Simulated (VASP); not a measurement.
# ZrNbB4 (P6/mmm) in VASP: a series of runs

ZrNbB4 is run at these levels: PBEsol; tasks: single point.

All numbers are computed with VASP 6.6.1; they aren't measurements. Logs are shortened: lines on timing, memory, paths and dates and some standing lists are left out, and cuts for length are marked.

## (1) The cell of the first run

Symmetry: P6/mmm, No. 191, hexagonal system. The conventional cell has a = 3.138 Å, b = 3.138 Å, c = 6.886 Å, α = 90.00°, β = 90.00°, γ = 120.00°. Zr (site symmetry 6/mmm) has 12 B at 2.53 Å and 6 Zr at 3.14 Å within 3.3 Å. Within 3.3 Å of Nb (site symmetry 6/mmm) lie 12 B at 2.46 Å and 6 Nb at 3.14 Å. B (site symmetry 3m) has 3 B at 1.81 Å and 3 Nb at 2.46 Å and 3 Zr at 2.53 Å within 2.6 Å.

## (2) Single point, PBEsol

Input file INCAR:

```
ALGO = Normal
EDIFF = 1E-6
ENCUT = 500
GGA = PS
GGA_COMPAT = F
ISIF = 2
ISMEAR = -1
LASPH = T
LCHARG = F
LREAL = F
LWAVE = F
NBANDS = 28
NELM = 120
PREC = Accurate
SIGMA = 0.1
```

Input file KPOINTS:

```
k-points
0
Gamma
  6 6 3
```

Input file POSCAR:

```
ZrNbB4
1.0
    3.1384440000      0.0000000000      0.0000000000
   -1.5692220000      2.7179722324      0.0000000000
    0.0000000000      0.0000000000      6.8857280000
Zr Nb B
1 1 4
Direct
    0.0000000000      0.0000000000      0.5000000000
    0.0000000000      0.0000000000      0.0000000000
    0.3333333333      0.6666666667      0.7573860000
    0.3333333333      0.6666666667      0.2426140000
    0.6666666667      0.3333333333      0.2426140000
    0.6666666667      0.3333333333      0.7573860000
```

Potentials or basis: VASP PAW PBE potentials, release 64 (Zr_sv, Nb_sv, B).

On the command line:

```console
$ cat potpaw_PBE.64/Zr_sv/POTCAR potpaw_PBE.64/Nb_sv/POTCAR potpaw_PBE.64/B/POTCAR > POTCAR
$ mpirun -np 1 vasp_std > vasp.out
```

OUTCAR:

```text
EDIFF = 1E-6
   ENCUT = 500
   GGA = PS
   ISIF = 2
   ISMEAR = -1
   LASPH = T
   LREAL = F
   NELM = 120
   PREC = Accurate

 ion  position               nearest neighbor table
   1  0.000  0.000  0.500-   3 2.53   4 2.53   5 2.53   6 2.53   5 2.53   6 2.53   3 2.53   4 2.53
                             5 2.53   6 2.53   3 2.53   4 2.53   2 3.44   2 3.44
   2  0.000  0.000  0.000-   3 2.46   4 2.46   5 2.46   6 2.46   5 2.46   6 2.46   3 2.46   4 2.46
                             5 2.46   6 2.46   3 2.46   4 2.46   1 3.44   1 3.44
   3  0.333  0.667  0.757-   6 1.81   6 1.81   6 1.81   2 2.46   2 2.46   2 2.46   1 2.53   1 2.53
                             1 2.53
   4  0.333  0.667  0.243-   5 1.81   5 1.81   5 1.81   2 2.46   2 2.46   2 2.46   1 2.53   1 2.53
                             1 2.53
   5  0.667  0.333  0.243-   4 1.81   4 1.81   4 1.81   2 2.46   2 2.46   2 2.46   1 2.53   1 2.53
                             1 2.53
   6  0.667  0.333  0.757-   3 1.81   3 1.81   3 1.81   2 2.46   2 2.46   2 2.46   1 2.53   1 2.53
                             1 2.53

  LATTYP: Found a hexagonal cell.
 ALAT       =     3.1384440000
 C/A-ratio  =     2.1939942213

  Lattice vectors:

 A1 = (   3.1384440000,   0.0000000000,   0.0000000000)
 A2 = (  -1.5692220000,   2.7179722324,   0.0000000000)
 A3 = (   0.0000000000,   0.0000000000,   6.8857280000)

Analysis of symmetry for initial positions (statically):
=====================================================================
 Subroutine PRICEL returns:
 Original cell was already a primitive cell.

 Routine SETGRP: Setting up the symmetry group for a
 hexagonal supercell.

 Subroutine GETGRP returns: Found 24 space group operations
 (whereof 24 operations were pure point group operations)
 out of a pool of 24 trial point group operations.

The static configuration has the point symmetry D_6h.

Analysis of symmetry for dynamics (positions and initial velocities):
=====================================================================
 Subroutine PRICEL returns:
 Original cell was already a primitive cell.

 Routine SETGRP: Setting up the symmetry group for a
 hexagonal supercell.

 Subroutine GETGRP returns: Found 24 space group operations
 (whereof 24 operations were pure point group operations)
 out of a pool of 24 trial point group operations.

The dynamic configuration has the point symmetry D_6h.

 Subroutine INISYM returns: Found 24 space group operations
 (whereof 24 operations are pure point group operations),
 and found     1 'primitive' translations

[... 94 lines left out ...]
   NSW    =      0    number of steps for IOM
   IBRION =     -1    ionic relax: 0-MD 1-quasi-New 2-CG
   NFREE  =      0    steps in history (QN), initial steepest desc. (CG)
   ISIF   =      2    stress and relaxation
   ISYM   =      2    0-nonsym 1-usesym 2-fastsym
   POTIM  = 0.5000    time-step for ionic-motion
   TEBEG  =    0.0;   TEEND  =   0.0 temperature during run
   PSTRESS=    0.0 pullay stress
   NELECT =      37.0000    total number of electrons
   NUPDOWN=      -1.0000    fix difference up-down
   EMIN   =  10.00;   EMAX   =-10.00  energy-range for DOS
   EFERMI =   0.00;   METHOD = LEGACY
   ISMEAR =    -1;   SIGMA  =   0.10  broadening in eV -4-tet -1-fermi 0-gaus
   EFERMI_NEDOS =   21; number of points for ismear=-14 and -15
   IALGO  =     38    algorithm
   IMIX   =      4    mixing-type and parameters
     AMIX     =   0.40;   BMIX     =  1.00
     AMIX_MAG =   1.60;   BMIX_MAG =  1.00
  volume/ion in A,a.u.               =       9.79        66.06
  Fermi-wavevector in a.u.,A,eV,Ry     =   1.403370  2.651986 26.795974  1.969449
  Thomas-Fermi vector in A             =   2.526039
   LORBIT       =      0    0 simple, 1 ext, 2 COOP (PROOUT), +10 PAW based schemes
   GGA     = PS    functional components
   LHFCALC =     F    Hartree Fock is set to
   AEXX    =    0.0000 exact exchange contribution
   IVDW    =     0    specifies the selected vdW correction
   LEPSILON=     F    determine dielectric tensor
   LRPA    =     F    only Hartree local field effects (RPA)
 non-spin polarized calculation
  energy-cutoff  :      500.00
  volume of cell :       58.74
 maximum number of plane-waves:      1508
 NGX is ok and might be reduce to    24
   NGX = 11   NGY = 11   NGZ = 25

 number of electron      36.9999999 magnetization

 Free energy of the ion-electron system (eV)
  ---------------------------------------------------
  ext. energy  EPLUGINS =         0.00000000
  ---------------------------------------------------
  free energy    TOTEN  =       -53.84735255 eV

  energy without entropy =      -53.76537292  energy(sigma->0) =      -53.80636274

 E-fermi :  11.6514     XC(G=0): -12.8151

 val. band max:       11.5904241866   @ k =   0.1667  -0.0000   0.3333
 cond. band min:      11.7057084484   @ k =   0.3333   0.1667   0.3333
 fundamental gap:      0.1152842618
 Fermi energy:        11.6514019662

 k-point     1 :       0.0000    0.0000    0.0000
  band No.  band energies     occupation
      1     -44.1713      2.00000
      2     -37.3557      2.00000
      3     -20.5014      2.00000
      4     -19.9608      2.00000
      5     -19.9608      2.00000
      6     -15.8190      2.00000
[... 423 lines left out ...]
     27      18.4467      0.00000
     28      18.7765      0.00000

------------------------ aborting loop because EDIFF is reached ----------------------------------------

  FORCE on cell =-STRESS in cart. coord.  units (eV):
  Direction    XX          YY          ZZ          XY          YZ          ZX
  --------------------------------------------------------------------------------------
  -------------------------------------------------------------------------------------
  Total       -1.9368171     -1.9368171     -2.6581473      0.0000000     -0.0000000     -0.0000000
  in kB      -52.8311345    -52.8311345    -72.5070719      0.0000000     -0.0000000     -0.0000000
  external PRESSURE =     -59.3897803 kB  Pullay stress =       0.0000000 kB

 VOLUME and BASIS-vectors are now :
 -----------------------------------------------------------------------------
  energy-cutoff  :      500.00
  volume of cell :       58.74
      direct lattice vectors                 reciprocal lattice vectors
     3.138444000  0.000000000  0.000000000     0.318629232  0.183960673  0.000000000
    -1.569222000  2.717972232  0.000000000     0.000000000  0.367921345  0.000000000
     0.000000000  0.000000000  6.885728000     0.000000000  0.000000000  0.145227927

 POSITION                                       TOTAL-FORCE (eV/Angst)
 -----------------------------------------------------------------------------------
      0.00000      0.00000      3.44286        -0.000000      0.000000      0.000000
      0.00000      0.00000      0.00000        -0.000000      0.000000      0.000000
     -0.00000      1.81198      5.21515         0.000000     -0.000000      0.069031
     -0.00000      1.81198      1.67057         0.000000     -0.000000     -0.069031
      1.56922      0.90599      1.67057        -0.000000      0.000000     -0.069031
      1.56922      0.90599      5.21515        -0.000000      0.000000      0.069031
 -----------------------------------------------------------------------------------
    total drift:                               -0.000000      0.000000      0.000000

  FREE ENERGIE OF THE ION-ELECTRON SYSTEM (eV)
  ---------------------------------------------------
  free  energy   TOTEN  =       -53.8473525524 eV

  energy  without entropy=      -53.7653729187  energy(sigma->0) =      -53.80636274
```

OSZICAR:

```text
N       E                     dE             d eps       ncg     rms          rms(c)
DAV:   1     0.283704723891E+03    0.28370E+03   -0.18545E+04   784   0.127E+03
DAV:   2    -0.374359392484E+02   -0.32114E+03   -0.31120E+03   912   0.415E+02
DAV:   3    -0.587672567535E+02   -0.21331E+02   -0.21033E+02  1440   0.866E+01
DAV:   4    -0.598331442867E+02   -0.10659E+01   -0.10620E+01  1120   0.153E+01
DAV:   5    -0.598585748390E+02   -0.25431E-01   -0.25407E-01  1272   0.245E+00    0.262E+01
DAV:   6    -0.539571917941E+02    0.59014E+01   -0.21349E+01  1124   0.257E+01    0.950E+00
DAV:   7    -0.540039995553E+02   -0.46808E-01   -0.53987E+00  1276   0.113E+01    0.521E+00
DAV:   8    -0.538436208238E+02    0.16038E+00   -0.13537E+00  1052   0.520E+00    0.283E+00
DAV:   9    -0.538470236394E+02   -0.34028E-02   -0.90640E-02  1108   0.194E+00    0.370E-01
DAV:  10    -0.538473863010E+02   -0.36266E-03   -0.46473E-03  1248   0.430E-01    0.161E-01
DAV:  11    -0.538473534631E+02    0.32838E-04   -0.40250E-04  1012   0.157E-01    0.358E-02
DAV:  12    -0.538473550167E+02   -0.15536E-05   -0.48791E-05  1192   0.501E-02    0.128E-02
DAV:  13    -0.538473526690E+02    0.23478E-05   -0.61728E-06  1080   0.209E-02    0.499E-03
DAV:  14    -0.538473525524E+02    0.11660E-06   -0.48147E-07   552   0.512E-03
   1 F= -.53847353E+02 E0= -.53806363E+02  d E =-.819796E-01
```

Wall time 24 s (1 thread of AMD EPYC 7R13 (Zen 3), shared host); peak memory 0.15 GiB.

What came out:

- Free energy: -53.8474 eV
- Pressure: -5.9 GPa
- Largest force: 0.069 eV/Å
- Band gap on the k mesh: zero (an odd number of electrons rules out a gap without spin polarisation)

Forces on the atoms (eV/Å):
```
Zr   0.000  0.000  0.000
Nb   0.000  0.000  0.000
B    0.000  0.000  0.069
B    0.000  0.000 -0.069
B    0.000  0.000 -0.069
B    0.000  0.000  0.069
```

Caveat: the k points lie up to 0.39 Å⁻¹ apart, too coarse for converged energies and pressures of a metal; the PAW data sets were made with another functional, which shifts forces and pressure a little.

## (3) Single point, PBEsol

Input file INCAR:

```
PREC = Accurate ; ENCUT = 500
EDIFF = 1E-6 ; ISMEAR = -1
SIGMA = 0.1 ; LREAL = False
LASPH = True ; NELM = 120
ALGO = Normal ; ISIF = 2
LWAVE = False ; LCHARG = False
GGA = PS ; NBANDS = 28
GGA_COMPAT = False
```

Input file KPOINTS:

```
regular mesh
0
Gamma
  8 8 3
```

POSCAR is that of step 2.

Potentials or basis: VASP PAW PBE potentials, release 64 (Zr_sv, Nb_sv, B).

On the command line:

```console
$ cat potpaw_PBE.64/Zr_sv/POTCAR potpaw_PBE.64/Nb_sv/POTCAR potpaw_PBE.64/B/POTCAR > POTCAR
$ mpirun -np 1 vasp_std > vasp.out
```

OUTCAR:

```text
PREC = Accurate
   ENCUT = 500
   EDIFF = 1E-6
   ISMEAR = -1
   LREAL = False
   LASPH = True
   NELM = 120
   ISIF = 2
   GGA = PS

 ion  position               nearest neighbor table
   1  0.000  0.000  0.500-   3 2.53   4 2.53   5 2.53   6 2.53   5 2.53   6 2.53   3 2.53   4 2.53
                             5 2.53   6 2.53   3 2.53   4 2.53   2 3.44   2 3.44
   2  0.000  0.000  0.000-   3 2.46   4 2.46   5 2.46   6 2.46   5 2.46   6 2.46   3 2.46   4 2.46
                             5 2.46   6 2.46   3 2.46   4 2.46   1 3.44   1 3.44
   3  0.333  0.667  0.757-   6 1.81   6 1.81   6 1.81   2 2.46   2 2.46   2 2.46   1 2.53   1 2.53
                             1 2.53
   4  0.333  0.667  0.243-   5 1.81   5 1.81   5 1.81   2 2.46   2 2.46   2 2.46   1 2.53   1 2.53
                             1 2.53
   5  0.667  0.333  0.243-   4 1.81   4 1.81   4 1.81   2 2.46   2 2.46   2 2.46   1 2.53   1 2.53
                             1 2.53
   6  0.667  0.333  0.757-   3 1.81   3 1.81   3 1.81   2 2.46   2 2.46   2 2.46   1 2.53   1 2.53
                             1 2.53

  LATTYP: Found a hexagonal cell.
 ALAT       =     3.1384440000
 C/A-ratio  =     2.1939942213

  Lattice vectors:

 A1 = (   3.1384440000,   0.0000000000,   0.0000000000)
[... 184 lines left out ...]
 fundamental gap:      0.1595220015
 Fermi energy:        11.4505166165

 k-point     1 :       0.0000    0.0000    0.0000
  band No.  band energies     occupation
      1     -44.1875      2.00000
      2     -37.3323      2.00000
      3     -20.5150      2.00000
      4     -19.9771      2.00000
      5     -19.9771      2.00000
      6     -15.8072      2.00000
[... 609 lines left out ...]
     27      17.7431      0.00000
     28      19.0333      0.00000

------------------------ aborting loop because EDIFF is reached ----------------------------------------

  FORCE on cell =-STRESS in cart. coord.  units (eV):
  Direction    XX          YY          ZZ          XY          YZ          ZX
  --------------------------------------------------------------------------------------
  -------------------------------------------------------------------------------------
  Total       -1.8594338     -1.8594338     -3.0019257      0.0000000      0.0000000      0.0000000
  in kB      -50.7203278    -50.7203278    -81.8844171      0.0000000      0.0000000      0.0000000
  external PRESSURE =     -61.1083576 kB  Pullay stress =       0.0000000 kB

 VOLUME and BASIS-vectors are now :
 -----------------------------------------------------------------------------
  energy-cutoff  :      500.00
  volume of cell :       58.74
      direct lattice vectors                 reciprocal lattice vectors
     3.138444000  0.000000000  0.000000000     0.318629232  0.183960673  0.000000000
    -1.569222000  2.717972232  0.000000000     0.000000000  0.367921345  0.000000000
     0.000000000  0.000000000  6.885728000     0.000000000  0.000000000  0.145227927

 POSITION                                       TOTAL-FORCE (eV/Angst)
 -----------------------------------------------------------------------------------
      0.00000      0.00000      3.44286         0.000000      0.000000     -0.000000
      0.00000      0.00000      0.00000         0.000000      0.000000     -0.000000
     -0.00000      1.81198      5.21515         0.000000      0.000000      0.082456
     -0.00000      1.81198      1.67057         0.000000      0.000000     -0.082456
      1.56922      0.90599      1.67057        -0.000000     -0.000000     -0.082456
      1.56922      0.90599      5.21515        -0.000000     -0.000000      0.082456
 -----------------------------------------------------------------------------------
    total drift:                               -0.000000      0.000000      0.000000

  FREE ENERGIE OF THE ION-ELECTRON SYSTEM (eV)
  ---------------------------------------------------
  free  energy   TOTEN  =       -53.8446169165 eV

  energy  without entropy=      -53.8016367588  energy(sigma->0) =      -53.82312684
```

OSZICAR:

```text
N       E                     dE             d eps       ncg     rms          rms(c)
DAV:   1     0.292877129417E+03    0.29288E+03   -0.18324E+04  1120   0.126E+03
DAV:   2    -0.372677249947E+02   -0.33014E+03   -0.31938E+03  1344   0.420E+02
DAV:   3    -0.584956006495E+02   -0.21228E+02   -0.20913E+02  2016   0.884E+01
DAV:   4    -0.597582840819E+02   -0.12627E+01   -0.12567E+01  1688   0.164E+01
DAV:   5    -0.597893660969E+02   -0.31082E-01   -0.31068E-01  1756   0.243E+00    0.262E+01
DAV:   6    -0.539443618715E+02    0.58450E+01   -0.20539E+01  1608   0.256E+01    0.956E+00
DAV:   7    -0.540031597218E+02   -0.58798E-01   -0.53876E+00  1796   0.112E+01    0.513E+00
DAV:   8    -0.538411664062E+02    0.16199E+00   -0.12852E+00  1564   0.513E+00    0.276E+00
DAV:   9    -0.538444435795E+02   -0.32772E-02   -0.89078E-02  1612   0.197E+00    0.361E-01
DAV:  10    -0.538446535326E+02   -0.20995E-03   -0.49475E-03  1772   0.461E-01    0.156E-01
DAV:  11    -0.538446185989E+02    0.34934E-04   -0.42905E-04  1536   0.160E-01    0.316E-02
DAV:  12    -0.538446190651E+02   -0.46617E-06   -0.49416E-05  1736   0.446E-02    0.129E-02
DAV:  13    -0.538446169167E+02    0.21484E-05   -0.56158E-06  1476   0.188E-02    0.489E-03
DAV:  14    -0.538446169165E+02    0.16462E-09   -0.53037E-07   792   0.589E-03
   1 F= -.53844617E+02 E0= -.53823127E+02  d E =-.429802E-01
```

stdout:

```text
POSCAR found type information on POSCAR ZrNbB
 POSCAR found :  3 types and       6 ions
 scaLAPACK will be used
 -----------------------------------------------------------------------------
|                                                                             |
|                                                                             |
|     You enforced a specific xc type in the INCAR file but a different       |
|     I HOPE YOU KNOW WHAT YOU ARE DOING!                                     |
|                                                                             |
 -----------------------------------------------------------------------------

 LDA part: xc-table for (Slater+PW92), standard interpolation
 POSCAR, INCAR and KPOINTS ok, starting setup
 FFT: planning ... GRIDC
 FFT: planning ... GRID_SOFT
 FFT: planning ... GRID
 WAVECAR not read
 entering main loop
```

It took 33 s on 1 thread of AMD EPYC 7R13 (Zen 3), shared host; peak memory 0.16 GiB.

Results:

| Quantity | Value |
| --- | --- |
| Free energy | -53.8446 eV |
| Pressure | -6.1 GPa |
| Largest force | 0.082 eV/Å |
| Band gap on the k mesh | zero (an odd number of electrons rules out a gap without spin polarisation) |

Forces on the atoms (eV/Å):
```
Zr   0.000  0.000  0.000
Nb   0.000  0.000  0.000
B    0.000  0.000  0.082
B    0.000  0.000 -0.082
B    0.000  0.000 -0.082
B    0.000  0.000  0.082
```

Stress tensor (GPa, compression positive):
```
-5.07  0.00  0.00
 0.00 -5.07  0.00
 0.00  0.00 -8.19
```

Levels at points of the mesh, in eV from the Fermi level:
```
           k point  band 14  band 15  band 16  band 17  band 18  band 19  band 20  band 21  band 22  band 23
(0.00, 0.00, 0.00)    -3.54    -2.88    -1.55    -1.55    -1.02    -1.02    -0.25    -0.25     1.02     2.41
(0.50, 0.00, 0.00)    -5.15    -4.66    -3.75    -3.58    -2.81     1.13     1.85     2.50     2.64     3.68
```

Caveat: the cell stands under tension; the PAW data sets were made with another functional, which shifts forces and pressure a little.
